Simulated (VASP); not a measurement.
**EuAl2: single point with r2SCAN**

EuAl2:

```
CELL_PARAMETERS angstrom
0.00000 4.06525 4.06525
4.06525 0.00000 4.06525
4.06525 4.06525 0.00000
ATOMIC_POSITIONS crystal
Eu 0.00000 0.00000 0.00000
Eu 0.25000 0.25000 0.25000
Al 0.62500 0.62500 0.62500
Al 0.12500 0.62500 0.62500
Al 0.62500 0.62500 0.12500
Al 0.62500 0.12500 0.62500
```

```yaml
Program: VASP 6.6.1
Task: single point
Functional: r2SCAN
Potentials_or_basis: VASP PAW PBE potentials, release 64 (Eu, Al)
Cutoff: 520 eV
k_mesh: 6 × 6 × 6
Occupations: fermi-dirac, width 0.1 eV
Spin: collinear spin, ferromagnetic start
Starting_moments: "[4.9, 4.9, 0.0, 0.0, 0.0, 0.0] μB"
```

| Item | Value |
| --- | --- |
| Pressure | -2.2 GPa |
| Net moment | 14.26 μB per cell |
| Site moments | Eu +6.50; Al -0.01 μB |
| Valence electrons inside the program's atomic spheres | Eu 14.82; Al 0.79 |

Levels at points of the mesh, in eV from the Fermi level:
Spin up:
```
           k point  band 28  band 29  band 30  band 31  band 32  band 33
(0.00, 0.00, 0.00)    -0.43    -0.38    -0.38    -0.38    -0.38     1.03
(0.50, 0.00, 0.00)    -0.31    -0.31     0.10     0.14     0.14     2.24
(0.50, 0.50, 0.00)    -0.38     0.49     0.49     1.06     1.06     1.12
```
Spin down:
| k point | band 14 | band 15 | band 16 | band 17 | band 18 | band 19 |
| --- | --- | --- | --- | --- | --- | --- |
| (0.00, 0.00, 0.00) | -1.92 | -1.92 | -1.92 | -1.48 | -1.48 | 1.84 |
| (0.50, 0.00, 0.00) | -1.26 | -1.26 | 0.93 | 0.93 | 1.22 | 2.34 |
| (0.50, 0.50, 0.00) | -2.59 | 0.63 | 0.63 | 1.35 | 1.35 | 1.50 |

It took 17 min on 1 thread of AMD EPYC 9R45 96-Core Processor (Zen 5), with other jobs on the host, peak memory 0.49 GiB.

Caveat: the PAW data sets were made with another functional, which shifts forces and pressure a little; spin-orbit coupling is left out, which moves the levels of the heavy elements; semilocal functionals describe open f shells poorly, which spoils levels, moments and volumes. The state reached can hang on the start; a lower one may exist.
